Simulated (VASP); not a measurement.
# Ba2ClF3 (P-3m1) in VASP: single point with PBEsol

Aim: the single point of Ba2ClF3 with PBEsol.

All numbers are computed with VASP 6.6.1; they aren't measurements. Logs are shortened: lines on timing, memory, paths and dates and some standing lists are left out, and cuts for length are marked.

### Step 1. The cell of the first run

The structure is trigonal, space group P-3m1 (No. 164). Conventional cell: a = 4.498 Å, b = 4.498 Å, c = 7.501 Å, α = 90.00°, β = 90.00°, γ = 120.00°. Within 3.5 Å of Ba (site symmetry 3m) lie 7 F at 2.61 to 3.00 Å and 3 Cl at 3.43 Å. Within 4.5 Å of Cl (site symmetry -3m) lie 6 Ba at 3.43 Å and 8 F at 3.62 to 3.75 Å and 6 Cl at 4.50 Å. F (site symmetry -3m) has 6 F at 2.87 Å and 6 Ba at 3.00 Å and 2 Cl at 3.75 Å within 3.8 Å. F (site symmetry 3m) has 4 Ba at 2.61 to 2.74 Å and 3 F at 2.87 Å within 3.4 Å.

### Step 2. Single point, PBEsol

File INCAR:

```
PREC = Accurate ; ENCUT = 1350
EDIFF = 1E-6 ; ISMEAR = 0
SIGMA = 0.01 ; LREAL = False
LASPH = True ; NELM = 120
ALGO = Normal ; ISIF = 2
LWAVE = False ; LCHARG = False
GGA = PS ; NBANDS = 33
GGA_COMPAT = False
```

File KPOINTS:

```
Automatic mesh
0
Gamma
  5 5 3
```

File POSCAR:

```
Ba2ClF3
1.0
    4.4976580000      0.0000000000      0.0000000000
   -2.2488290000      3.8950860000      0.0000000000
    0.0000000000      0.0000000000      7.5007560000
Ba Cl F
2 1 3
Direct
    0.6666670000      0.3333330000      0.2012390000
    0.3333330000      0.6666670000      0.7987610000
    0.0000000000      0.0000000000      0.5000000000
    0.0000000000      0.0000000000      0.0000000000
    0.6666670000      0.3333330000      0.8357330000
    0.3333330000      0.6666670000      0.1642670000
```

Potentials or basis: VASP PAW PBE potentials, release 64 (Ba_sv, Cl, F_h).

Launch:

```sh
> cat potpaw_PBE.64/Ba_sv/POTCAR potpaw_PBE.64/Cl/POTCAR potpaw_PBE.64/F_h/POTCAR > POTCAR
> mpirun -np 1 vasp_std > vasp.out
```

OUTCAR:

```text
PREC = Accurate
   ENCUT = 1350
   EDIFF = 1E-6
   ISMEAR = 0
   LREAL = False
   LASPH = True
   NELM = 120
   ISIF = 2
   GGA = PS

 ion  position               nearest neighbor table
   1  0.667  0.333  0.201-   6 2.61   6 2.61   6 2.61   5 2.74   4 3.00   4 3.00   4 3.00   3 3.43
                             3 3.43   3 3.43   2 3.98   2 3.98   2 3.98
   2  0.333  0.667  0.799-   5 2.61   5 2.61   5 2.61   6 2.74   4 3.00   4 3.00   4 3.00   3 3.43
                             3 3.43   3 3.43   1 3.98   1 3.98   1 3.98
   3  0.000  0.000  0.500-   1 3.43   2 3.43   2 3.43   1 3.43   1 3.43   2 3.43
   4  0.000  0.000  0.000-   1 3.00   2 3.00   2 3.00   1 3.00   1 3.00   2 3.00
   5  0.667  0.333  0.836-   2 2.61   2 2.61   2 2.61   1 2.74
   6  0.333  0.667  0.164-   1 2.61   1 2.61   1 2.61   2 2.74

  LATTYP: Found a hexagonal cell.
 ALAT       =     4.4976580000
 C/A-ratio  =     1.6677026132

  Lattice vectors:

 A1 = (   4.4976580000,   0.0000000000,   0.0000000000)
 A2 = (  -2.2488290000,   3.8950860000,   0.0000000000)
 A3 = (   0.0000000000,   0.0000000000,   7.5007560000)

Analysis of symmetry for initial positions (statically):
=====================================================================
 Subroutine PRICEL returns:
 Original cell was already a primitive cell.

 Routine SETGRP: Setting up the symmetry group for a
 hexagonal supercell.

 Subroutine GETGRP returns: Found 12 space group operations
 (whereof 12 operations were pure point group operations)
 out of a pool of 24 trial point group operations.

The static configuration has the point symmetry D_3d.

Analysis of symmetry for dynamics (positions and initial velocities):
=====================================================================
 Subroutine PRICEL returns:
 Original cell was already a primitive cell.

 Routine SETGRP: Setting up the symmetry group for a
 hexagonal supercell.

 Subroutine GETGRP returns: Found 12 space group operations
 (whereof 12 operations were pure point group operations)
 out of a pool of 24 trial point group operations.

The dynamic configuration has the point symmetry D_3d.

 Subroutine INISYM returns: Found 12 space group operations
 (whereof 12 operations are pure point group operations),
 and found     1 'primitive' translations

----------------------------------------------------------------------------------------

                                     Primitive cell

  volume of cell :     131.4040

  direct lattice vectors                    reciprocal lattice vectors
     4.497658000  0.000000000  0.000000000     0.222337937  0.128366870  0.000000000
    -2.248829000  3.895086000  0.000000000     0.000000000  0.256733741  0.000000000
     0.000000000  0.000000000  7.500756000     0.000000000  0.000000000  0.133319895

  length of vectors
     4.497658000  4.497657926  7.500756000     0.256733737  0.256733741  0.133319895

  position of ions in fractional coordinates (direct lattice)
     0.666667000  0.333333000  0.201239000
     0.333333000  0.666667000  0.798761000
     0.000000000  0.000000000  0.500000000
     0.000000000  0.000000000  0.000000000
     0.666667000  0.333333000  0.835733000
     0.333333000  0.666667000  0.164267000

  ion indices of the primitive-cell ions
   primitive index   ion index
                 1           1
                 2           2
                 3           3
                 4           4
                 5           5
                 6           6

----------------------------------------------------------------------------------------

 KPOINTS: Automatic mesh

Automatic generation of k-mesh.
 Grid dimensions read from file:
 generate k-points for:    5    5    3

 Generating k-lattice:

  Cartesian coordinates                     Fractional coordinates (reciprocal lattice)
     0.044467587  0.025673374  0.000000000     0.200000000  0.000000000  0.000000000
     0.000000000  0.051346748  0.000000000     0.000000000  0.200000000  0.000000000
     0.000000000  0.000000000  0.044439965     0.000000000  0.000000000  0.333333333

  Length of vectors
     0.051346747  0.051346748  0.044439965

  Shift w.r.t. Gamma in fractional coordinates (k-lattice)
     0.000000000  0.000000000  0.000000000

 Subroutine IBZKPT returns following result:
 ===========================================

 Found     12 irreducible k-points:

 Following reciprocal coordinates:
            Coordinates               Weight
  0.000000  0.000000  0.000000      1.000000
  0.200000  0.000000  0.000000      6.000000
  0.400000  0.000000  0.000000      6.000000
  0.200000  0.200000  0.000000      6.000000
  0.400000  0.200000  0.000000      6.000000
  0.000000  0.000000  0.333333      2.000000
  0.200000  0.000000  0.333333      6.000000
  0.000000  0.200000  0.333333      6.000000
  0.400000  0.000000  0.333333      6.000000
  0.000000  0.400000  0.333333      6.000000
  0.200000  0.200000  0.333333     12.000000
  0.400000  0.200000  0.333333     12.000000
   k-points           NKPTS =     12   k-points in BZ     NKDIM =     12   number of bands    NBANDS=     33
   number of dos      NEDOS =    301   number of ions     NIONS =      6
   total plane-waves  NPLWV = 262440
   dimension x,y,z NGX =    54 NGY =   54 NGZ =   90
   dimension x,y,z NGXF=   108 NGYF=  108 NGZF=  180
   ions per type =               2   1   3
   NGX,Y,Z   is equivalent  to a cutoff of  19.96, 19.96, 19.95 a.u.
   NGXF,Y,Z  is equivalent  to a cutoff of  39.92, 39.92, 39.90 a.u.
 SYSTEM =  unknown system
   PREC   = accura    normal or accurate (medium, high low for compatibility)
   ISTART =      0    job   : 0-new  1-cont  2-samecut
   ICHARG =      2    charge: 1-file 2-atom 10-const
   ISPIN  =      1    spin polarized calculation?
   LNONCOLLINEAR =      F non collinear calculations
   LSORBIT =      F    spin-orbit coupling
   LASPH  =      T    aspherical Exc in radial PAW
   ENCUT  = 1350.0 eV  99.22 Ry    9.96 a.u.  13.47 13.47 22.47*2*pi/ulx,y,z
   NELM   =    120;   NELMIN=  2; NELMDL= -5     # of ELM steps
   EDIFF  = 0.1E-05   stopping-criterion for ELM
   LREAL  =      F    real-space projection
   EDIFFG = 0.1E-04   stopping-criterion for IOM
   NSW    =      0    number of steps for IOM
   IBRION =     -1    ionic relax: 0-MD 1-quasi-New 2-CG
   NFREE  =      0    steps in history (QN), initial steepest desc. (CG)
   ISIF   =      2    stress and relaxation
   ISYM   =      2    0-nonsym 1-usesym 2-fastsym
   POTIM  = 0.5000    time-step for ionic-motion
   TEBEG  =    0.0;   TEEND  =   0.0 temperature during run
   PSTRESS=    0.0 pullay stress
   NELECT =      48.0000    total number of electrons
   NUPDOWN=      -1.0000    fix difference up-down
   EMIN   =  10.00;   EMAX   =-10.00  energy-range for DOS
   EFERMI =   0.00;   METHOD = LEGACY
   ISMEAR =     0;   SIGMA  =   0.01  broadening in eV -4-tet -1-fermi 0-gaus
   EFERMI_NEDOS =   21; number of points for ismear=-14 and -15
   IALGO  =     38    algorithm
   IMIX   =      4    mixing-type and parameters
     AMIX     =   0.40;   BMIX     =  1.00
     AMIX_MAG =   1.60;   BMIX_MAG =  1.00
  volume/ion in A,a.u.               =      21.90       147.79
  Fermi-wavevector in a.u.,A,eV,Ry     =   1.170269  2.211488 18.633584  1.369530
  Thomas-Fermi vector in A             =   2.306730
   LORBIT       =      0    0 simple, 1 ext, 2 COOP (PROOUT), +10 PAW based schemes
   GGA     = PS    functional components
   LHFCALC =     F    Hartree Fock is set to
   AEXX    =    0.0000 exact exchange contribution
   IVDW    =     0    specifies the selected vdW correction
   LEPSILON=     F    determine dielectric tensor
   LRPA    =     F    only Hartree local field effects (RPA)
 non-spin polarized calculation
 Gauss-broadening in eV      SIGMA  =   0.01
  energy-cutoff  :     1350.00
  volume of cell :      131.40
 maximum number of plane-waves:     14847
 NGX is ok and might be reduce to    54
   NGX = 27   NGY = 27   NGZ = 45

 number of electron      48.0000001 magnetization

 Free energy of the ion-electron system (eV)
  ---------------------------------------------------
  ext. energy  EPLUGINS =         0.00000000
  ---------------------------------------------------
  free energy    TOTEN  =       -33.16090939 eV

  energy without entropy =      -33.16090939  energy(sigma->0) =      -33.16090939

 E-fermi :  -0.6943     XC(G=0):  -9.0756

 val. band max:       -0.7813969389   @ k =   0.0000   0.0000   0.0000
 cond. band min:       4.7772178636   @ k =   0.0000   0.0000   0.0000
 fundamental gap:      5.5586148025
 Fermi energy:        -0.6942742677

 k-point     1 :       0.0000    0.0000    0.0000
  band No.  band energies     occupation
      1     -25.0097      2.00000
      2     -24.8300      2.00000
      3     -20.6503      2.00000
      4     -20.5764      2.00000
      5     -19.5430      2.00000
      6     -13.0079      2.00000
[... 25 lines left out ...]
     32       8.4908      0.00000
     33       8.4908      0.00000

 k-point     2 :       0.2000    0.0000    0.0000
  band No.  band energies     occupation
      1     -24.9593      2.00000
      2     -24.8089      2.00000
      3     -20.7108      2.00000
      4     -20.6458      2.00000
      5     -19.5593      2.00000
      6     -12.9802      2.00000
[... 25 lines left out ...]
     32       8.2381      0.00000
     33       8.6112      0.00000

 k-point     3 :       0.4000    0.0000    0.0000
  band No.  band energies     occupation
      1     -24.8633      2.00000
      2     -24.7850      2.00000
      3     -20.8068      2.00000
      4     -20.7606      2.00000
      5     -19.5895      2.00000
      6     -12.9325      2.00000
[... 25 lines left out ...]
     32       8.1966      0.00000
     33       8.9985      0.00000

 k-point     4 :       0.2000    0.2000    0.0000
  band No.  band energies     occupation
      1     -24.8847      2.00000
      2     -24.7871      2.00000
      3     -20.7856      2.00000
      4     -20.7395      2.00000
      5     -19.5857      2.00000
      6     -12.9446      2.00000
[... 25 lines left out ...]
     32       8.4439      0.00000
     33       8.5610      0.00000

 k-point     5 :       0.4000    0.2000    0.0000
  band No.  band energies     occupation
      1     -24.8230      2.00000
      2     -24.7875      2.00000
      3     -20.8261      2.00000
      4     -20.8019      2.00000
      5     -19.6055      2.00000
      6     -12.9238      2.00000
[... 25 lines left out ...]
     32       8.8218      0.00000
     33       8.9980      0.00000

 k-point     6 :       0.0000    0.0000    0.3333
  band No.  band energies     occupation
      1     -25.0066      2.00000
      2     -24.8334      2.00000
      3     -20.6501      2.00000
      4     -20.5768      2.00000
      5     -19.5429      2.00000
      6     -12.9943      2.00000
[... 25 lines left out ...]
     32       8.1642      0.00000
     33       8.2720      0.00000

 k-point     7 :       0.2000    0.0000    0.3333
  band No.  band energies     occupation
      1     -24.9567      2.00000
      2     -24.8116      2.00000
      3     -20.7107      2.00000
      4     -20.6462      2.00000
      5     -19.5593      2.00000
      6     -12.9705      2.00000
[... 25 lines left out ...]
     32       7.9433      0.00000
     33       8.1930      0.00000

 k-point     8 :       0.0000    0.2000    0.3333
  band No.  band energies     occupation
      1     -24.9567      2.00000
      2     -24.8116      2.00000
      3     -20.7107      2.00000
      4     -20.6463      2.00000
      5     -19.5593      2.00000
      6     -12.9714      2.00000
[... 25 lines left out ...]
     32       8.1524      0.00000
     33       8.4816      0.00000

 k-point     9 :       0.4000    0.0000    0.3333
  band No.  band energies     occupation
      1     -24.8620      2.00000
      2     -24.7863      2.00000
      3     -20.8068      2.00000
      4     -20.7611      2.00000
      5     -19.5895      2.00000
      6     -12.9308      2.00000
[... 25 lines left out ...]
     32       8.2382      0.00000
     33       9.0654      0.00000

 k-point    10 :       0.0000    0.4000    0.3333
  band No.  band energies     occupation
      1     -24.8621      2.00000
      2     -24.7862      2.00000
      3     -20.8068      2.00000
      4     -20.7611      2.00000
      5     -19.5895      2.00000
      6     -12.9322      2.00000
[... 25 lines left out ...]
     32       8.9960      0.00000
     33       9.0113      0.00000

 k-point    11 :       0.2000    0.2000    0.3333
  band No.  band energies     occupation
      1     -24.8830      2.00000
      2     -24.7887      2.00000
      3     -20.7856      2.00000
      4     -20.7400      2.00000
      5     -19.5857      2.00000
      6     -12.9412      2.00000
[... 25 lines left out ...]
     32       8.2660      0.00000
     33       8.4958      0.00000

 k-point    12 :       0.4000    0.2000    0.3333
  band No.  band energies     occupation
      1     -24.8224      2.00000
      2     -24.7879      2.00000
      3     -20.8263      2.00000
      4     -20.8023      2.00000
      5     -19.6055      2.00000
      6     -12.9242      2.00000
[... 25 lines left out ...]
     32       8.2776      0.00000
     33       8.6548      0.00000

------------------------ aborting loop because EDIFF is reached ----------------------------------------

  FORCE on cell =-STRESS in cart. coord.  units (eV):
  Direction    XX          YY          ZZ          XY          YZ          ZX
  --------------------------------------------------------------------------------------
  -------------------------------------------------------------------------------------
  Total       -2.4377371     -2.4377370     -2.2119400     -0.0000000      0.0000000      0.0000000
  in kB      -29.7227456    -29.7227443    -26.9696560     -0.0000000      0.0000000      0.0000000
  external PRESSURE =     -28.8050486 kB  Pullay stress =       0.0000000 kB

 VOLUME and BASIS-vectors are now :
 -----------------------------------------------------------------------------
  energy-cutoff  :     1350.00
  volume of cell :      131.40
      direct lattice vectors                 reciprocal lattice vectors
     4.497658000  0.000000000  0.000000000     0.222337937  0.128366870  0.000000000
    -2.248829000  3.895086000  0.000000000     0.000000000  0.256733741  0.000000000
     0.000000000  0.000000000  7.500756000     0.000000000  0.000000000  0.133319895

 POSITION                                       TOTAL-FORCE (eV/Angst)
 -----------------------------------------------------------------------------------
      2.24883      1.29836      1.50944        -0.000000      0.000000     -0.135068
     -0.00000      2.59673      5.99131         0.000000      0.000000      0.135068
      0.00000      0.00000      3.75038        -0.000000      0.000000     -0.000000
      0.00000      0.00000      0.00000        -0.000000      0.000000     -0.000000
      2.24883      1.29836      6.26863         0.000000      0.000000      0.056806
     -0.00000      2.59673      1.23213        -0.000000      0.000000     -0.056806
 -----------------------------------------------------------------------------------
    total drift:                                0.000000     -0.000000      0.000000

  FREE ENERGIE OF THE ION-ELECTRON SYSTEM (eV)
  ---------------------------------------------------
  free  energy   TOTEN  =       -33.1609093852 eV

  energy  without entropy=      -33.1609093852  energy(sigma->0) =      -33.16090939
```

Run time: 6.3 min. Hardware: 1 thread of AMD EPYC 7R43 (Zen 3), shared host; peak memory 0.61 GiB.

Results:

- Free energy: -33.1609 eV
- Pressure: -2.9 GPa
- Largest force: 0.135 eV/Å
- Band gap on the k mesh: 5.56 eV

Forces in eV/Å, atoms in the order of the input:
```
Ba   0.000  0.000 -0.135
Ba   0.000  0.000  0.135
Cl   0.000  0.000  0.000
F    0.000  0.000  0.000
F    0.000  0.000  0.057
F    0.000  0.000 -0.057
```

Stress tensor (GPa, compression positive):
```
-2.97  0.00  0.00
 0.00 -2.97  0.00
 0.00  0.00 -2.70
```

Levels at points of the mesh, in eV from the valence-band top:
```
           k point  band 20  band 21  band 22  band 23  band 24  band 25  band 26  band 27  band 28  band 29
(0.00, 0.00, 0.00)    -0.40    -0.40    -0.03    -0.03     0.00     5.56     7.06     7.12     7.12     8.06
```

Caveat: the PAW data sets were made with another functional, which shifts forces and pressure a little; spin-orbit coupling is left out, which moves the levels of the heavy elements.
